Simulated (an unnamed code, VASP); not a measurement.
# Cross-check of ZnSe (Stilleite) between VASP and the unnamed code

Aim: how closely do two programs agree when they are given the same cell, functional and k mesh? Of the first pair: The structure shown is the end of the unnamed-code relaxation below.

Method: plane waves, with VASP 6.6.1 beside it; PBE, in the unnamed code.

### 1. The starting structure

Symmetry: R3m, No. 160, trigonal system. Conventional cell: a = 4.216 Å, b = 4.216 Å, c = 9.706 Å, α = 90.00°, β = 90.00°, γ = 120.00°. Nearest to Zn lie 4 Se at 2.48 to 2.55 Å. Nearest to Se lie 4 Zn at 2.48 to 2.55 Å. Farther neighbours and most contacts between anions are not listed.

As a file:

```cif
data_structure
_symmetry_space_group_name_H-M 'R3m:H'
_symmetry_Int_Tables_number 160
_cell_length_a 4.2157
_cell_length_b 4.2157
_cell_length_c 9.7059
_cell_angle_alpha 90.000
_cell_angle_beta 90.000
_cell_angle_gamma 120.000
_cell_volume 149.39
loop_
_atom_site_label
_atom_site_type_symbol
_atom_site_symmetry_multiplicity
_atom_site_Wyckoff_symbol
_atom_site_fract_x
_atom_site_fract_y
_atom_site_fract_z
_atom_site_occupancy
Zn1 Zn 3 a 0.33333 0.66667 0.66957 1
Se1 Se 3 a 0.33333 0.66667 0.41376 1
```

### 2. The unnamed code: relaxation, PBE

The unnamed code runs on its PAW soft_1 files.

This run makes the geometry at which the two programs are then compared.

Input file input.yaml:

```yaml
crystal:
  lattice:
    - [-0.1091458941, 2.8718212047, 2.8718212047]
    - [2.8718212047, -0.1091458941, 2.8718212047]
    - [2.8718212047, 2.8718212047, -0.1091458941]
  atoms:
    - { symbol: Zn, position: [0.0022820631, 0.0022820631, 0.0022820631] }
    - { symbol: Se, position: [0.7477179369, 0.7477179369, 0.7477179369] }
  conventional_axes: [[-1, 1, 0], [0, -1, 1], [1, 1, 1]]
kpoints:
  mp_grid: { grid: [12, 12, 12] }
hamiltonian:
  xc: pbe
  pseudopotentials: { kind: paw, paw: { folder: soft_1 } }
scf:
  occupations: { method: gaussian, width: 0.02 }
output:
  forces: true
  stress: true
  eigenvalues: true
relax:
  adjacent_minimum: "off"
  f_tol: 0.001
  max_steps: 60
  cell: { stress_tol: 0.01, fix: [a, b, gamma] }
```

The run is started by

```
> dft run input.yaml --threads 4 --pin off --max-ram 10240MiB --backend cpu --events-out ev --progress --plain --runs-dir out
```

Numbers of over 12 decimals in the logs are rounded to 6 here.

Log:

```text
Engine: dft, x86_64-unknown-linux-gnu
Pseudopotentials: kind: paw
Pseudopotential: Zn, paw, valence charge 12, recommended cutoff 420 eV (normal), soft_1/Zn.paw
Pseudopotential: Se, paw, valence charge 16, recommended cutoff 420 eV (normal), soft_1/Se.paw
Functional definition: PBE
  parameter kappa = 0.804
  parameter beta = 0.066725
  exchange = pbe_x(kappa = kappa, mu = beta*pi^2/3)
  correlation = pbe_c(beta = beta)
Crystal: 2 atoms, lattice volume = 50.069 Å³
Basis set: ecut = 420 eV, 971 PW (Γ), exchange–correlation on 60×60×60 points (8 copies of the dense FFT grid, shifted against one another)
Bands: 18, of which v1, the nominal top of the filled ones, is band 14 counted from 1 (13 counted from 0)
Symmetry: 6 space group operations
Space group: R3m (ITA 160), of the structure as read, at distance tolerance 3.7e-5 Å
k-points: 189 of 1728 (time reversal used)
Non-local potential: Zn, projectors of the file, l = 0: 2, l = 1: 2, l = 2: 3, l = 3: 1
Non-local potential: Se, projectors of the file, l = 0: 2, l = 1: 2, l = 2: 3, l = 3: 1
PAW form: soft (Blöchl's): semilocal exchange-correlation on the pseudo side does not see the compensation charge
PAW one-centre angular grid: Zn, 590 points (default); XC on 64 Gauss nodes
PAW one-centre angular grid: Se, 590 points (default); XC on 64 Gauss nodes
Initial density: superposition of atomic densities (chi_scale 0.1, normalization cell, long waves kept (reshape's long-wave potential 0.00 eV rms))
Initial wavefunctions: pseudopotential atomic-orbital guess
Functional: x = pbe(κ = 0.804, μ = 0.219515), c = pbe(β = 0.066725)
SCF iter   1: F=—  HF=-8789.857233 eV  |F-HF|=—  |Δ(HF+E_count)|=         —  Δρ=6.03e-2  dr2=1.13e0  ethr=3.10e-3  ⟨swp⟩=6.0  Hψ=18285  notcnv=0
preconditioner: auto → none  [insulator: Δε(μ)=0.625 eV  Ē_g=12.359 eV  σ=0.020 eV  W_gap=1.00  n_scr=14 (ndim 8)  ℏωp=22.3 eV  f_vac=0.096  D(μ)=0.00/eV (n_scr^D=0)  ε∞_Penn≈4.2]
SCF iter   2: F=—  HF=-8789.595585 eV  |F-HF|=—  |Δ(HF+E_count)|=   2.62e-1  Δρ=2.43e-2  dr2=2.13e-1  ethr=3.10e-3  ⟨swp⟩=3.0  Hψ=7898  notcnv=0
SCF iter   3: F=—  HF=-8789.502231 eV  |F-HF|=—  |Δ(HF+E_count)|=   9.34e-2  Δρ=1.16e-2  dr2=3.57e-2  ethr=7.62e-4  ⟨swp⟩=2.1  Hψ=7210  notcnv=0
SCF iter   4: F=—  HF=-8789.496696 eV  |F-HF|=—  |Δ(HF+E_count)|=   5.54e-3  Δρ=2.67e-3  dr2=2.16e-3  ethr=1.28e-4  ⟨swp⟩=2.0  Hψ=7182  notcnv=0
SCF iter   5: F=—  HF=-8789.496858 eV  |F-HF|=—  |Δ(HF+E_count)|=   1.62e-4  Δρ=9.83e-4  dr2=3.13e-4  ethr=7.71e-6  ⟨swp⟩=2.0  Hψ=5859  notcnv=0
SCF iter   6: F=—  HF=-8789.496964 eV  |F-HF|=—  |Δ(HF+E_count)|=   1.06e-4  Δρ=7.29e-5  dr2=2.27e-6  ethr=1.12e-6  ⟨swp⟩=2.6  Hψ=6071  notcnv=0
SCF iter   7: F=—  HF=-8789.496962 eV  |F-HF|=—  |Δ(HF+E_count)|=   2.10e-6  Δρ=3.48e-5  dr2=5.31e-7  ethr=8.10e-9  ⟨swp⟩=2.0  Hψ=6048  notcnv=0
SCF iter   8: F=-8789.496962 eV  HF=-8789.496962 eV  |F-HF|=2.77e-8  |Δ(HF+E_count)|=   1.30e-7  Δρ=1.16e-5  dr2=3.76e-8  ethr=3.57e-10  ⟨swp⟩=3.1  Hψ=14568  notcnv=0
SCF 1 converged in 8 iterations: F = -8789.496962 eV  dr2 = 3.76e-8
  greatest PAW one-centre occupation: 1.000 electrons in one spin orbital (limit 2), on the Se atom at site 1 (counted from 0), in its partial waves of l = 2
relax step   1: F+E_penalty+E_count = -8789.49696222 eV  Δ(F+E_penalty+E_count) = +0.000e0 eV  max|allowed force component| = 1.499e-2 eV/Å  Δτ_max = 0.0000 Å  P = -2.944 GPa  Ω = 50.069 Å³  fix = [a, b, gamma]  reactions: a -4.224, b -4.224 GPa  (8 SCF iters, dr2 threshold 1.00e-7 eV, accepted)
[...]
relax step   2: F+E_penalty+E_count = -8789.49753561 eV  Δ(F+E_penalty+E_count) = -5.734e-4 eV  max|allowed force component| = 3.082e-3 eV/Å  Δτ_max = 0.0053 Å  P = -2.745 GPa  Ω = 49.822 Å³  energy of the carried Pulay correction = +9.341e-5 eV  fix = [a, b, gamma]  reactions: a -4.106, b -4.106 GPa  (5 SCF iters, dr2 threshold 2.00e-7 eV, accepted)
[...]
relax step   3: F+E_penalty+E_count = -8789.49755248 eV  Δ(F+E_penalty+E_count) = -1.686e-5 eV  max|allowed force component| = 7.819e-4 eV/Å  Δτ_max = 0.0008 Å  P = -2.725 GPa  Ω = 49.795 Å³  energy of the carried Pulay correction = +1.036e-4 eV  fix = [a, b, gamma]  reactions: a -4.092, b -4.092 GPa  (6 SCF iters, dr2 threshold 1.38e-9 eV, accepted)
[...]
relax step   4: F+E_penalty+E_count = -8789.49744544 eV  Δ(F+E_penalty+E_count) = +1.070e-4 eV  max|allowed force component| = 7.891e-4 eV/Å  Δτ_max = 0.0000 Å  P = -2.725 GPa  Ω = 49.795 Å³  fix = [a, b, gamma]  reactions: a -4.091, b -4.091 GPa  stress off target by 7.88e-3 GPa on what of the cell is left free  SCF on the basis re-selected at this cell (its energy is not comparable with the rows above)  (6 SCF iters)
basis re-selected at this cell: Δ(F+E_penalty+E_count) = +1.070e-4 eV, ΔP = +0.000 GPa vs the last step (what re-selecting the basis moved, of the pressure what is left beyond the Pulay correction that the steps carried, after the strain that the cell walked since its last selection, with what the two solves' SCF thresholds leave and, on support functions, any second-order correction that the steps lacked; it is no m [...]
SCF converged after 6 iterations
Free energy (F): -8789.497445 eV
Harris-Foulkes:  -8789.497445 eV  (|F-HF|=0.00e0)
Internal energy: -8789.497445 eV  (E = F + TS)
E sigma→0 (E₀):  -8789.497445 eV
Fermi energy:    5.920703 eV
--- Per-component energies (eV) ---
  E_band       = -413.877707
  E_kinetic    = 255.898051
  E_local      = -4973.021165  (includes V_loc(G=0)·N_el)
  E_nonlocal   = 466.725393
  E_hartree    = 2292.899071
  E_xc         = -162.394843
  E_vxc        = -139.856187  (∫ρ·V_xc dr)
  E_paw        = -4028.580547  (= ΣΔE_a)
  E_vpaw       = -609.421401  (= ΣTr[D̂ρ^β])
  E_aug_tail   = -0.000578  (compensation charges beyond the density's cutoff)
  E_ewald      = -2641.022827
  E_smearing   = -0.000000  (= −TS)
  E_closure    = -0.000000  (closes the sum)
  Σ components = -8789.497445   (vs F -8789.497445, Δ=0.00e0)
--- Forces (eV/Å), atoms counted from 1 ---
  atom   1  Zn     0.00078905     0.00078905     0.00078905
  atom   2  Se    -0.00078906    -0.00078906    -0.00078906
  max |Σ_I F_I| component: 1.70e-8 eV/Å
--- Stress (GPa, compression-positive) ---
       -2.724887       1.366384       1.366384
        1.366384      -2.724887       1.366384
        1.366384       1.366384      -2.724887
  P = ⅓ Tr σ = -2.7249 GPa (-27.249 kbar)
--- Band table (eV; the first three rows and the last of 189) ---
  k-point 0: bands = [... 10 lower, -0.5768, 5.3080, 5.3080, 5.5254, 6.3160, 11.0037, 11.0037, 11.7426]
  k-point 1: bands = [... 10 lower, -0.5768, 4.5846, 5.2546, 5.4706, 6.9346, 10.9918, 11.1141, 11.7865]
  k-point 2: bands = [... 10 lower, -0.5761, 3.5253, 5.1165, 5.3215, 7.6270, 11.0918, 11.3852, 11.9690]
  k-point 188: bands = [... 10 lower, -0.4219, 0.8090, 4.4556, 4.4556, 7.3854, 11.4921, 11.4921, 13.6716]
--- Relaxed structure (3 steps of the walk, 3 accepted, 1 SCFs on fresh bases) ---
  F+E_penalty+E_count = -8789.49744544 eV   max|allowed force component| = 7.891e-4 eV/Å   (the final SCF, on the basis selected at the relaxed cell)
  cell:  # Å, volume = 49.7954 Å³
    - [-0.119410, 2.861557, 2.861557]
    - [2.861557, -0.119410, 2.861557]
    - [2.861557, 2.861557, -0.119410]
  atoms:
    - { symbol: Zn, position: [0.00290682, 0.00290682, 0.00290682] }
    - { symbol: Se, position: [0.747093, 0.747093, 0.747093] }
```

It took 30 s on 4 threads of AMD EPYC (Zen 3), shared host; peak memory 0.56 GiB.

### 3. VASP: single point, PBE, cell relaxed in part, pair 1

The same cell, functional, mesh and smearing now go to VASP, with its own data sets.

Lines of VASP's logs that name or quote its potential files are left out.

Input file INCAR:

```
SYSTEM = ZnSe
PREC = Accurate
ENCUT = 500
EDIFF = 1E-06
NELM = 120
ISMEAR = 0
SIGMA = 0.02
LREAL = .FALSE.
ALGO = Normal
GGA = PE
NBANDS = 15
LORBIT = 11
LWAVE = .FALSE.
LCHARG = .FALSE.
ISIF = 2
LASPH = .TRUE.
GGA_COMPAT = .FALSE.
EFERMI = MIDGAP
KPAR = 2
```

Input file POSCAR:

```
ZnSe
1.0
   -0.1194102833      2.8615568155      2.8615568155
    2.8615568155     -0.1194102833      2.8615568155
    2.8615568155      2.8615568155     -0.1194102833
Zn Se
1 1
Direct
    0.0029068247      0.0029068247      0.0029068247
    0.7470931753      0.7470931753      0.7470931753
```

Input file KPOINTS:

```
Automatic mesh
0
Gamma
12 12 12
0 0 0
```

The projector-augmented-wave data sets are Zn and Se (PBE family, release 64).

The run is started by

```
> mpirun -np 2 vasp_std
```

Log:

```text
[banner, memory and clock lines left out]
running    2 mpi-ranks, on    1 nodes
 distrk:  each k-point on    1 cores,    2 groups
 distr:  one band on    1 cores,    1 groups

 POSCAR found type information on POSCAR ZnSe
 POSCAR found :  2 types and       2 ions
 LDA part: xc-table for (Slater+PW92), standard interpolation
 POSCAR, INCAR and KPOINTS ok, starting setup
 FFT: planning ... GRIDC
 FFT: planning ... GRID_SOFT
 FFT: planning ... GRID
 WAVECAR not read
 entering main loop
       N       E                     dE             d eps       ncg     rms          rms(c)
DAV:   1     0.848225421808E+02    0.84823E+02   -0.86038E+03  5670   0.130E+03
DAV:   2    -0.566038553168E+00   -0.85389E+02   -0.80508E+02  6167   0.250E+02
DAV:   3    -0.623613778732E+01   -0.56701E+01   -0.56450E+01  6860   0.637E+01
DAV:   4    -0.628541365881E+01   -0.49276E-01   -0.49269E-01  6860   0.638E+00
DAV:   5    -0.628566162652E+01   -0.24797E-03   -0.24797E-03  7273   0.413E-01    0.408E+00
DAV:   6    -0.600211228631E+01    0.28355E+00   -0.58327E-01  8454   0.235E+01    0.316E+00
DAV:   7    -0.598458980215E+01    0.17522E-01   -0.15363E-01  6489   0.356E+00    0.135E+00
DAV:   8    -0.598449398833E+01    0.95814E-04   -0.44349E-03  6832   0.585E-01    0.409E-01
DAV:   9    -0.598479157148E+01   -0.29758E-03   -0.99293E-04  6734   0.245E-01    0.689E-02
DAV:  10    -0.598488454321E+01   -0.92972E-04   -0.11839E-04  7091   0.929E-02    0.148E-02
DAV:  11    -0.598489991831E+01   -0.15375E-04   -0.25400E-05  6490   0.456E-02    0.500E-03
DAV:  12    -0.598490124196E+01   -0.13237E-05   -0.29065E-06  7434   0.179E-02    0.337E-03
DAV:  13    -0.598490137355E+01   -0.13159E-06   -0.69336E-07  4962   0.807E-03
   1 F= -.59849014E+01 E0= -.59849014E+01  d E =-.944474-175
```

From OUTCAR (step 3):

```text
ion  position               nearest neighbor table
   1  0.003  0.003  0.003-   2 2.48   2 2.55   2 2.55   2 2.55
   2  0.747  0.747  0.747-   1 2.48   1 2.55   1 2.55   1 2.55

  LATTYP: Found a trigonal (rhomboedric) cell.
 ALAT       =     4.0486137915
 COS(alpha) =     0.4578722164

 Subroutine GETGRP returns: Found  6 space group operations
 (whereof  6 operations were pure point group operations)

The static configuration has the point symmetry C_3v.

 Found    189 irreducible k-points:

   k-points           NKPTS =    189   k-points in BZ     NKDIM =    189   number of bands    NBANDS=     15

   dimension x,y,z NGX =    30 NGY =   30 NGZ =   30
   dimension x,y,z NGXF=    60 NGYF=   60 NGZF=   60

   ENCUT  =  500.0 eV  36.75 Ry    6.06 a.u.   7.38  7.38  7.38*2*pi/ulx,y,z

   NELECT =      18.0000    total number of electrons

 k-points in reciprocal lattice and weights: Automatic mesh
   0.00000000  0.00000000  0.00000000       0.001
   0.08333333  0.00000000  0.00000000       0.003
   0.16666667  0.00000000 -0.00000000       0.003
   0.25000000  0.00000000  0.00000000       0.003
   0.33333333  0.00000000 -0.00000000       0.003
   0.41666667  0.00000000  0.00000000       0.003
   0.50000000  0.00000000  0.00000000       0.002
   0.08333333  0.08333333  0.00000000       0.003
   0.16666667  0.08333333  0.00000000       0.007
[...]
-0.41666667  0.50000000  0.41666667       0.003
   0.50000000  0.50000000  0.50000000       0.001

 average (electrostatic) potential at core
       1 -37.6436       2 -56.5244

 E-fermi :   1.4151

 k-point     1 :       0.0000    0.0000    0.0000
  band No.  band energies     occupation
    ...
      5      -5.0842      2.00000
      6      -5.0842      2.00000
      7       0.8005      2.00000
      8       0.8005      2.00000
      9       1.0193      2.00000
     10       1.8110      0.00000
     11       6.4901      0.00000
     12       6.4901      0.00000
     13       7.2276      0.00000
     14      10.5030      0.00000
    ...

 k-point     2 :       0.0833    0.0000    0.0000
  band No.  band energies     occupation
    ...
      5      -5.0850      2.00000
      6      -5.0842      2.00000
      7       0.0765      2.00000
      8       0.7471      2.00000
      9       0.9643      2.00000
     10       2.4304      0.00000
     11       6.4799      0.00000
     12       6.6005      0.00000
     13       7.2719      0.00000
     14      10.8891      0.00000
    ...

 k-point     3 :       0.1667    0.0000   -0.0000
  band No.  band energies     occupation
    ...
      5      -5.0865      2.00000
      6      -5.0836      2.00000
      7      -0.9835      2.00000
      8       0.6093      2.00000
      9       0.8150      2.00000
     10       3.1231      0.00000
     11       6.5839      0.00000
     12       6.8716      0.00000
     13       7.4547      0.00000
     14      11.1375      0.00000
    ...

  Total       -0.7950271     -0.7950271     -0.7950271      0.4270052      0.4270052      0.4270052
  in kB      -25.5801462    -25.5801462    -25.5801462     13.7389735     13.7389735     13.7389735
  external PRESSURE =     -25.5801462 kB  Pullay stress =       0.0000000 kB

  energy-cutoff  :      500.00
  volume of cell :       49.80
      direct lattice vectors                 reciprocal lattice vectors
    -0.119410283  2.861556816  2.861556816    -0.164156597  0.171305006  0.171305006
     2.861556816 -0.119410283  2.861556816     0.171305006 -0.164156597  0.171305006
     2.861556816  2.861556816 -0.119410283     0.171305006  0.171305006 -0.164156597

 POSITION                                       TOTAL-FORCE (eV/Angst)
 -----------------------------------------------------------------------------------
      0.01629      0.01629      0.01629         0.003700      0.003700      0.003700
      4.18649      4.18649      4.18649        -0.003700     -0.003700     -0.003700
 -----------------------------------------------------------------------------------
    total drift:                                0.000747      0.000747      0.000746

  FREE ENERGIE OF THE ION-ELECTRON SYSTEM (eV)
  ---------------------------------------------------
  free  energy   TOTEN  =        -5.9849013736 eV

  energy  without entropy=       -5.9849013736  energy(sigma->0) =       -5.98490137

 total charge
# of ion       s       p       d       tot
------------------------------------------
    1        0.517   0.380   9.779  10.676
    2        1.441   2.378   0.023   3.842
--------------------------------------------------
tot          1.958   2.758   9.803  14.518

[... 3 further parts left out ...]
```

The run ends at a pressure of -2.56 GPa, with forces up to 0.0064 eV/Å.

### 4. Differences

Known differences besides the potentials themselves: the data sets hold 28 valence electrons in the unnamed code (on its PAW soft_1 files) and 18 in VASP; the cutoff is 420 eV in the unnamed code and 500 eV in VASP; the unnamed code's pressure holds a Pulay correction, VASP's none. Total energies have different zeros and are not compared.

The two programs side by side:

| quantity | unnamed code | VASP | difference |
| --- | --- | --- | --- |
| pressure (GPa) | -2.72 | -2.56 | -0.17 |
| gap on the k mesh (eV) | 0.791 | 0.792 | -0.001 |

The largest component of a force difference here is 3 meV/Å. A gap on the mesh is an upper bound, since the band edges may lie between its points.

### 5. The unnamed code: relaxation, PBE

The two programs are compared at the cell with which this relaxation starts, whose forces are those of its first step. The cell compared in this pair holds 44.22 Å³, against 49.80 Å³ for the pair before.

The structure compared here is the start of the unnamed-code relaxation; VASP solves that cell, so the two are compared at the walk's first step.

input.yaml, the sections that differ from step 2:

```yaml
crystal:
  lattice:
    - [0.1124822208, 2.8641441582, 2.8641441582]
    - [2.8641441582, 0.1124822208, 2.8641441582]
    - [2.8641441582, 2.8641441582, 0.1124822208]
  atoms:
    - { symbol: Zn, position: [-0.0028266423, -0.0028266423, -0.0028266423] }
    - { symbol: Se, position: [0.7528266423, 0.7528266423, 0.7528266423] }
  conventional_axes: [[-1, 1, 0], [0, -1, 1], [1, 1, 1]]
# kpoints, hamiltonian, scf, output, relax: as in step 2
```

The run is started by

```
> dft run input.yaml --threads 4 --pin off --max-ram 10240MiB --backend cpu --events-out ev --progress --plain --runs-dir out
```

Log:

```text
[...]
Crystal: 2 atoms, lattice volume = 44.224 Å³
Basis set: ecut = 420 eV, 875 PW (Γ), exchange–correlation on 60×60×60 points (8 copies of the dense FFT grid, shifted against one another)
Bands: 18, of which v1, the nominal top of the filled ones, is band 14 counted from 1 (13 counted from 0)
Symmetry: 6 space group operations
[...]
k-points: 189 of 1728 (time reversal used)
[...]
k-point 188: bands = [... 10 lower, 0.7219, 1.3328, 6.2040, 6.2040, 9.9581, 13.6080, 13.6080, 15.4004]
--- Relaxed structure (4 steps of the walk, 4 accepted, 1 SCFs on fresh bases) ---
[...]
cell:  # Å, volume = 44.5095 Å³
    - [0.125039, 2.876701, 2.876701]
    - [2.876701, 0.125039, 2.876701]
    - [2.876701, 2.876701, 0.125039]
  atoms:
    - { symbol: Zn, position: [-0.00386814, -0.00386814, -0.00386814] }
    - { symbol: Se, position: [0.753868, 0.753868, 0.753868] }
[key lines of the parts left out:]
SCF converged after 8 iterations
Free energy (F): -8789.488318 eV
Fermi energy:    7.566708 eV
P = ⅓ Tr σ = 3.5853 GPa (35.853 kbar)
```

Run time: 37 s. Hardware: 4 threads of AMD EPYC (Zen 3), shared host; peak memory 0.55 GiB.

(Continued in part 2 of 2.)

[Lines on the potential files, build, host, timing and source positions are cut from VASP's logs without a mark.]

[Logs are printed without paths, hosts, clocks, repeated set-up lines and the standing remarks that a program may print on its own settings, such as how far it seeks lower states.]

[Hosts, paths, dates, database ids (printed as entryN), source tags and the programs' standing remarks are cut or masked in the printed files.]

[VASP runs that did not converge can be left out without a line of their own.]
